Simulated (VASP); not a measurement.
# Sr2LuTaO6 (Pnn2) in VASP: electric field gradients with r2SCAN

Aim: the electric field gradients of Sr2LuTaO6 with r2SCAN.

Program: VASP 6.6.1. These are calculated values, not measurements. Logs are shortened: lines on timing, memory, paths and dates and some standing lists are left out, and cuts for length are marked.

## (1) The cell of the first run

The structure is orthorhombic, space group Pnn2 (No. 34). The conventional cell has a = 5.891 Å, b = 8.298 Å, c = 5.863 Å, α = 90.00°, β = 90.00°, γ = 90.00°. Sr (site symmetry 1) has 12 O at 2.79 to 3.11 Å and 4 Ta at 3.52 to 3.67 Å and 4 Lu at 3.53 to 3.69 Å within 3.7 Å. Within 2.9 Å of Lu (site symmetry 2) lie 6 O at 2.16 to 2.17 Å. Within 2.6 Å of Ta (site symmetry 2) lie 6 O at 1.99 to 2.00 Å. O (site symmetry 1) has 1 Ta at 1.99 Å and 1 Lu at 2.16 Å within 2.6 Å. Within 2.6 Å of O (site symmetry 1) lie 1 Ta at 1.99 Å and 1 Lu at 2.16 Å. Within 2.6 Å of O (site symmetry 1) lie 1 Ta at 2.00 Å and 1 Lu at 2.17 Å.

## (2) Electric field gradients, r2SCAN

The input, POSCAR:

```
Sr2LuTaO6
1.0
    5.8909560000      0.0000000000      0.0000000000
    0.0000000000      8.2984280000      0.0000000000
    0.0000000000      0.0000000000      5.8627180000
Sr Lu Ta O
4 2 2 12
Direct
    0.4837070000      0.2519220000      0.0020230000
    0.5162930000      0.7480780000      0.0020230000
    0.9837070000      0.2480780000      0.5020230000
    0.0162930000      0.7519220000      0.5020230000
    0.0000000000      0.0000000000      0.0029530000
    0.5000000000      0.5000000000      0.5029530000
    0.0000000000      0.5000000000      0.0032700000
    0.5000000000      0.0000000000      0.5032700000
    0.5104460000      0.2399070000      0.4863690000
    0.4895540000      0.7600930000      0.4863690000
    0.0104460000      0.2600930000      0.9863690000
    0.9895540000      0.7399070000      0.9863690000
    0.2316690000      0.4973390000      0.2513970000
    0.7683310000      0.5026610000      0.2513970000
    0.7316690000      0.0026610000      0.7513970000
    0.2683310000      0.9973390000      0.7513970000
    0.2503920000      0.0069820000      0.2731990000
    0.7496080000      0.9930180000      0.2731990000
    0.7503920000      0.4930180000      0.7731990000
    0.2496080000      0.5069820000      0.7731990000
```

The input, INCAR.step1:

```
PREC = Accurate
ENCUT = 520
ISMEAR = -1
SIGMA = 0.02
LREAL = Auto
LASPH = T
NELM = 100
NBANDS = 108
GGA = PE
ALGO = Normal
EDIFF = 1E-4
LWAVE = T
LCHARG = F
```

The input, INCAR.step2:

```
PREC = Accurate
ENCUT = 520
EDIFF = 1E-8
ISMEAR = -1
SIGMA = 0.02
LREAL = Auto
LASPH = T
NELM = 100
ALGO = Normal
ISIF = 2
LWAVE = F
LCHARG = F
METAGGA = R2SCAN
LMIXTAU = T
LEFG = T
NBANDS = 108
ISTART = 1
```

The input, KPOINTS:

```
regular mesh
0
Gamma
  4 3 4
```

Potentials or basis: VASP PAW PBE potentials, release 64 (Sr_sv, Lu, Ta_pv, O).

Started as:

```
$ cat potpaw_PBE.64/Sr_sv/POTCAR potpaw_PBE.64/Lu/POTCAR potpaw_PBE.64/Ta_pv/POTCAR potpaw_PBE.64/O/POTCAR > POTCAR
$ cp INCAR.step1 INCAR
$ mpirun -np 1 vasp_std > vasp.out
$ cp INCAR.step2 INCAR
$ mpirun -np 1 vasp_std > vasp.out
```

OUTCAR:

```text
PREC = Accurate
   ENCUT = 520
   EDIFF = 1E-8
   ISMEAR = -1
   LREAL = Auto
   LASPH = T
   NELM = 100
   ISIF = 2
   METAGGA = R2SCAN
   ISTART = 1

 ion  position               nearest neighbor table
   1  0.484  0.252  0.002-  11 2.79   9 2.85  20 2.86  16 2.87  19 2.88  13 2.91  17 2.92  15 2.93
                             9 3.03  14 3.05  18 3.10  11 3.11   7 3.52   5 3.53   6 3.58   6 3.59
   2  0.516  0.748  0.002-  12 2.79  10 2.85  19 2.86  15 2.87  20 2.88  14 2.91  18 2.92  16 2.93
                            10 3.03  13 3.05  17 3.10  12 3.11   7 3.52   5 3.53   6 3.58   6 3.59
   3  0.984  0.248  0.502-   9 2.79  11 2.85  18 2.86  14 2.87  17 2.88  15 2.91  19 2.92  13 2.93
                            11 3.03  16 3.05  20 3.10   9 3.11   8 3.52   6 3.53   5 3.58   5 3.59
   4  0.016  0.752  0.502-  10 2.79  12 2.85  17 2.86  13 2.87  18 2.88  16 2.91  20 2.92  14 2.93
                            12 3.03  15 3.05  19 3.10  10 3.11   8 3.52   6 3.53   5 3.58   5 3.59
   5  0.000  0.000  0.003-  11 2.16  12 2.16  15 2.16  16 2.16  17 2.17  18 2.17   1 3.53   2 3.53
                             3 3.58   4 3.58   3 3.59   4 3.59   2 3.69   1 3.69
   6  0.500  0.500  0.503-   9 2.16  10 2.16  13 2.16  14 2.16  19 2.17  20 2.17   3 3.53   4 3.53
                             1 3.58   2 3.58   1 3.59   2 3.59   4 3.69   3 3.69
   7  0.000  0.500  0.003-  11 1.99  12 1.99  13 1.99  14 1.99  19 2.00  20 2.00   1 3.52   2 3.52
                             3 3.60   4 3.60   3 3.61   4 3.61   2 3.67   1 3.67
   8  0.500  0.000  0.503-   9 1.99  10 1.99  15 1.99  16 1.99  17 2.00  18 2.00   3 3.52   4 3.52
                             1 3.60   2 3.60   1 3.61   2 3.61   4 3.67   3 3.67
   9  0.510  0.240  0.486-   8 1.99   6 2.16   3 2.79   1 2.85   1 3.03   3 3.11
  10  0.490  0.760  0.486-   8 1.99   6 2.16   4 2.79   2 2.85   2 3.03   4 3.11
  11  0.010  0.260  0.986-   7 1.99   5 2.16   1 2.79   3 2.85   3 3.03   1 3.11
  12  0.990  0.740  0.986-   7 1.99   5 2.16   2 2.79   4 2.85   4 3.03   2 3.11
  13  0.232  0.497  0.251-   7 1.99   6 2.16   4 2.87   1 2.91   3 2.93   2 3.05
  14  0.768  0.503  0.251-   7 1.99   6 2.16   3 2.87   2 2.91   4 2.93   1 3.05
  15  0.732  0.003  0.751-   8 1.99   5 2.16   2 2.87   3 2.91   1 2.93   4 3.05
  16  0.268  0.997  0.751-   8 1.99   5 2.16   1 2.87   4 2.91   2 2.93   3 3.05
  17  0.250  0.007  0.273-   8 2.00   5 2.17   4 2.86   3 2.88   1 2.92   2 3.10
  18  0.750  0.993  0.273-   8 2.00   5 2.17   3 2.86   4 2.88   2 2.92   1 3.10
  19  0.750  0.493  0.773-   7 2.00   6 2.17   2 2.86   1 2.88   3 2.92   4 3.10
  20  0.250  0.507  0.773-   7 2.00   6 2.17   1 2.86   2 2.88   4 2.92   3 3.10

  LATTYP: Found a simple orthorhombic cell.
 ALAT       =     5.8627180000
 B/A-ratio  =     1.0048165373
 C/A-ratio  =     1.4154574721

  Lattice vectors:

 A1 = (   0.0000000000,   0.0000000000,   5.8627180000)
 A2 = (   5.8909560000,   0.0000000000,   0.0000000000)
 A3 = (   0.0000000000,   8.2984280000,   0.0000000000)

Analysis of symmetry for initial positions (statically):
=====================================================================
 Subroutine PRICEL returns:
 Original cell was already a primitive cell.

 Routine SETGRP: Setting up the symmetry group for a
 simple orthorhombic supercell.

 Subroutine GETGRP returns: Found  4 space group operations
 (whereof  2 operations were pure point group operations)
 out of a pool of  8 trial point group operations.

The static configuration has the point symmetry C_2 .
 The point group associated with its full space group is C_2v.

Analysis of symmetry for dynamics (positions and initial velocities):
=====================================================================
 Subroutine PRICEL returns:
 Original cell was already a primitive cell.

 Routine SETGRP: Setting up the symmetry group for a
 simple orthorhombic supercell.

 Subroutine GETGRP returns: Found  4 space group operations
 (whereof  2 operations were pure point group operations)
 out of a pool of  8 trial point group operations.

The dynamic configuration has the point symmetry C_2 .
 The point group associated with its full space group is C_2v.

 Subroutine INISYM returns: Found  4 space group operations
 (whereof  2 operations are pure point group operations),
 and found     1 'primitive' translations

----------------------------------------------------------------------------------------

                                     Primitive cell

  volume of cell :     286.6029

  direct lattice vectors                    reciprocal lattice vectors
     5.890956000  0.000000000  0.000000000     0.169751735  0.000000000  0.000000000
     0.000000000  8.298428000  0.000000000     0.000000000  0.120504751  0.000000000
[... 136 lines left out ...]
  Fermi-wavevector in a.u.,A,eV,Ry     =   1.412279  2.668821 27.137263  1.994533
  Thomas-Fermi vector in A             =   2.534044
   LORBIT       =      0    0 simple, 1 ext, 2 COOP (PROOUT), +10 PAW based schemes
   METAGGA = R2SCAN    functional components
   LHFCALC =     F    Hartree Fock is set to
   AEXX    =    0.0000 exact exchange contribution
   IVDW    =     0    specifies the selected vdW correction
   LEPSILON=     F    determine dielectric tensor
   LRPA    =     F    only Hartree local field effects (RPA)
 non-spin polarized calculation
  energy-cutoff  :      520.00
  volume of cell :      286.60
 maximum number of plane-waves:      7768
 NGX is ok and might be reduce to    48
   NGX = 21   NGY = 31   NGZ = 21

 number of electron     183.9999976 magnetization

 Free energy of the ion-electron system (eV)
  ---------------------------------------------------
  ext. energy  EPLUGINS =         0.00000000
  ---------------------------------------------------
  free energy    TOTEN  =      -374.05323393 eV

  energy without entropy =     -374.05323393  energy(sigma->0) =     -374.05323393

 E-fermi :   2.3552     XC(G=0): -11.3576

 val. band max:        1.7962553952   @ k =   0.0000   0.0000   0.0000
 cond. band min:       5.6399341570   @ k =   0.0000   0.0000   0.0000
 fundamental gap:      3.8436787618
 Fermi energy:         2.3551686821

 k-point     1 :       0.0000    0.0000    0.0000
  band No.  band energies     occupation
      1     -52.3745      2.00000
      2     -52.3745      2.00000
      3     -33.2439      2.00000
      4     -33.2341      2.00000
      5     -33.2306      2.00000
      6     -33.2304      2.00000
[... 1915 lines left out ...]
    103       9.0321      0.00000
    104       9.0795      0.00000
 [bands above 104 left out]

------------------------ aborting loop because EDIFF is reached ----------------------------------------

  FORCE on cell =-STRESS in cart. coord.  units (eV):
  Direction    XX          YY          ZZ          XY          YZ          ZX
  --------------------------------------------------------------------------------------
  -------------------------------------------------------------------------------------
  Total       -3.6605538     -3.4133097     -3.3203211      0.0000000      0.0000000      0.0000000
  in kB      -20.4633512    -19.0811992    -18.5613713      0.0000000      0.0000000      0.0000000
  external PRESSURE =     -19.3686406 kB  Pullay stress =       0.0000000 kB

 VOLUME and BASIS-vectors are now :
 -----------------------------------------------------------------------------
  energy-cutoff  :      520.00
  volume of cell :      286.60
      direct lattice vectors                 reciprocal lattice vectors
     5.890956000  0.000000000  0.000000000     0.169751735  0.000000000  0.000000000
     0.000000000  8.298428000  0.000000000     0.000000000  0.120504751  0.000000000
     0.000000000  0.000000000  5.862718000     0.000000000  0.000000000  0.170569350

 POSITION                                       TOTAL-FORCE (eV/Angst)
 -----------------------------------------------------------------------------------
      2.84950      2.09056      0.01186         0.044116     -0.023294      0.008703
      3.04146      6.20787      0.01186        -0.044116      0.023294      0.008703
      5.79497      2.05866      2.94322         0.044116      0.023294      0.008703
      0.09598      6.23977      2.94322        -0.044116     -0.023294      0.008703
      0.00000      0.00000      0.01731        -0.000000      0.000000      0.004123
      2.94548      4.14921      2.94867        -0.000000      0.000000      0.004123
[... 12 lines left out ...]
      4.42053      4.09127      4.53305         0.371230      0.052997      0.233701
      1.47043      4.20715      4.53305        -0.371230     -0.052997      0.233701
 -----------------------------------------------------------------------------------
    total drift:                                0.000000      0.000000     -0.045977

  FREE ENERGIE OF THE ION-ELECTRON SYSTEM (eV)
  ---------------------------------------------------
  free  energy   TOTEN  =      -374.0532339348 eV

  energy  without entropy=     -374.0532339348  energy(sigma->0) =     -374.05323393

 Electric field gradients (V/A^2)
---------------------------------------------------------------------
 ion       V_xx      V_yy      V_zz      V_xy      V_xz      V_yz
---------------------------------------------------------------------
   1      -0.662    -0.250     0.912    -2.656     6.305     0.895
   2      -0.662    -0.250     0.912    -2.656    -6.305    -0.895
   3      -0.662    -0.250     0.912     2.656     6.305    -0.895
   4      -0.662    -0.250     0.912     2.656    -6.305     0.895
   5      -0.839    -1.534     2.373   -32.880     0.000    -0.000
   6      -0.839    -1.534     2.373    32.880     0.000    -0.000
[... 12 lines left out ...]
  19      -1.605     1.702    -0.097    -0.199   -11.102    -0.826
  20      -1.605     1.702    -0.097    -0.199    11.102     0.826
---------------------------------------------------------------------

 Electric field gradients after diagonalization (V/A^2)
 (convention: |V_zz| > |V_xx| > |V_yy|)
----------------------------------------------------------------------
 ion       V_xx      V_yy      V_zz     asymmetry (V_yy - V_xx)/ V_zz
----------------------------------------------------------------------
   1       6.664     0.538    -7.202       0.851
   2       6.664     0.538    -7.202       0.851
   3       6.664     0.538    -7.202       0.851
   4       6.664     0.538    -7.202       0.851
   5      31.696     2.373   -34.069       0.861
   6      31.696     2.373   -34.069       0.861
[... 12 lines left out ...]
  19      10.303     1.713   -12.015       0.715
  20      10.303     1.713   -12.015       0.715
----------------------------------------------------------------------

           NMR quadrupolar parameters

 Cq : quadrupolar parameter    Cq=e*Q*V_zz/h
 eta: asymmetry parameters     (V_yy - V_xx)/ V_zz
 Q  : nuclear electric quadrupole moment in mb (millibarn)
----------------------------------------------------------------------
 ion       Cq(MHz)       eta       Q (mb)
----------------------------------------------------------------------
   1      -0.017       0.851       1.000
   2      -0.017       0.851       1.000
   3      -0.017       0.851       1.000
   4      -0.017       0.851       1.000
   5      -0.082       0.861       1.000
   6      -0.082       0.861       1.000
[... 12 lines left out ...]
  19      -0.029       0.715       1.000
  20      -0.029       0.715       1.000
----------------------------------------------------------------------
```

Wall time 46 min (1 thread of Intel Xeon Platinum 8488C (Sapphire Rapids), shared host); peak memory 0.66 GiB.

Results:

```
Free energy            : -374.0532 eV
Pressure               : -1.9 GPa
Largest force          : 0.442 eV/Å
Band gap on the k mesh : 3.84 eV
```

Forces in eV/Å, atoms in the order of the input:
```
Sr   0.044 -0.023  0.009
Sr  -0.044  0.023  0.009
Sr   0.044  0.023  0.009
Sr  -0.044 -0.023  0.009
Lu   0.000  0.000  0.004
Lu   0.000  0.000  0.004
Ta   0.000  0.000 -0.037
Ta   0.000  0.000 -0.037
O   -0.022 -0.423  0.100
O    0.022  0.423  0.100
O   -0.022  0.423  0.100
O    0.022 -0.423  0.100
O   -0.232  0.038 -0.326
O    0.232 -0.038 -0.326
O   -0.232 -0.038 -0.326
O    0.232  0.038 -0.326
O    0.371 -0.053  0.234
O   -0.371  0.053  0.234
O    0.371  0.053  0.234
O   -0.371 -0.053  0.234
```

Stress tensor (GPa, compression positive):
```
-2.05  0.00  0.00
 0.00 -1.91  0.00
 0.00  0.00 -1.86
```

Electric field gradients, principal values (V/Å²):
| atom | least | middle | greatest (by size) |
| --- | --- | --- | --- |
| 1 Sr | 0.538 | 6.664 | -7.202 |
| 2 Sr | 0.538 | 6.664 | -7.202 |
| 3 Sr | 0.538 | 6.664 | -7.202 |
| 4 Sr | 0.538 | 6.664 | -7.202 |
| 5 Lu | 2.373 | 31.696 | -34.069 |
| 6 Lu | 2.373 | 31.696 | -34.069 |
| 7 Ta | 14.397 | 15.484 | -29.880 |
| 8 Ta | 14.397 | 15.484 | -29.880 |
| 9 O | 0.280 | 11.576 | -11.856 |
| 10 O | 0.280 | 11.576 | -11.856 |
| 11 O | 0.280 | 11.576 | -11.856 |
| 12 O | 0.280 | 11.576 | -11.856 |
| 13 O | 0.831 | 11.268 | -12.099 |
| 14 O | 0.831 | 11.268 | -12.099 |
| 15 O | 0.831 | 11.268 | -12.099 |
| 16 O | 0.831 | 11.268 | -12.099 |
| 17 O | 1.713 | 10.303 | -12.015 |
| 18 O | 1.713 | 10.303 | -12.015 |
| 19 O | 1.713 | 10.303 | -12.015 |
| 20 O | 1.713 | 10.303 | -12.015 |

Caveat: without QUAD_EFG the Cq values of the log hold for a quadrupole moment of 1 mb, not for the nuclei; the PAW data sets were made with another functional, which shifts forces and pressure a little; spin-orbit coupling is left out, which moves the levels of the heavy elements.
